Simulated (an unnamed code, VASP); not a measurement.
## One calculation of NaHg2, two programs

Contents of INCAR:

```
SYSTEM = NaHg2
  PREC = Accurate
  ENCUT = 520
  EDIFF = 1E-7
  ISMEAR = -1
  SIGMA = 0.1
  LREAL = .False.
  LASPH = .True.
  NELM = 60
  ALGO = Normal
  ISIF = 2
  LWAVE = .False.
  LCHARG = .False.
  GGA = CA
  NBANDS = 22
```

The input KPOINTS:

```
regular mesh
0
Gamma
  5 5 6
  0 0 0
```

Contents of POSCAR:

```
NaHg2
1.0
    5.1169600000     -0.0200900000      0.0004200000
   -2.5758700000      4.3872100000      0.0582800000
    0.0002700000      0.0433800000      3.2513700000
Na Hg
1 2
Direct
    0.0033700000      0.9950500000      0.0701500000
    0.3371822451      0.6537647561      0.4546080875
    0.6251900000      0.3019400000      0.4845300000
```

Input for the unnamed code:

```yaml
crystal:
  lattice:
    - [5.11696, -0.02009, 0.00042]
    - [-2.57587, 4.38721, 0.05828]
    - [0.00027, 0.04338, 3.25137]
  atoms:
    - { symbol: Na, position: [0.00337, 0.99505, 0.07015] }
    - { symbol: Hg, position: [0.33718224510335576, 0.6537647561358695, 0.45460808753524146] }
    - { symbol: Hg, position: [0.62519, 0.30194, 0.48453] }
basis:
  ecutwfc: 540.0
  xc_grid: 2
kpoints:
  mp_grid:
    grid: [5, 5, 6]
hamiltonian:
  xc: lda
scf:
  convergence:
    dr2_threshold: 1.0e-09
  occupations:
    method: fermi_dirac
    width: 0.1
output:
  forces: true
  stress: true
```

Alike in both runs: task single point; functional LDA; k mesh 5 × 5 × 6; occupations fermi-dirac, width 0.1 eV; no spin polarisation.

|  | VASP | unnamed code |
| --- | --- | --- |
| version | VASP 6.6.1 | unnamed code |
| potentials or method | VASP PAW LDA potentials, release 64 (Na_pv, Hg) | plane waves, PAW |
| plane-wave cutoff (eV) | 520 | 540 |
| valence electrons in the cell | 31 | 49 |

The unnamed code gave:

| Property | Result |
| --- | --- |
| pressure (GPa) | -2.6 |
| largest component of the traceless stress (GPa) | 0.96 |
| rms of the force components (eV/Å) | 0.240 |

Task: What did VASP give for the same quantities?

Result: Pressure (GPa): -2.3; largest component of the traceless stress (GPa): 1.08; rms of the force components (eV/Å): 0.255.

Atom by atom the forces differ by 0.015 eV/Å (rms over components). The two sets of potentials don't hold the same shells in valence. The unnamed code warned: «stress_scf_threshold_loose».

The runs have no spin-orbit coupling, so splittings on Hg are missing.
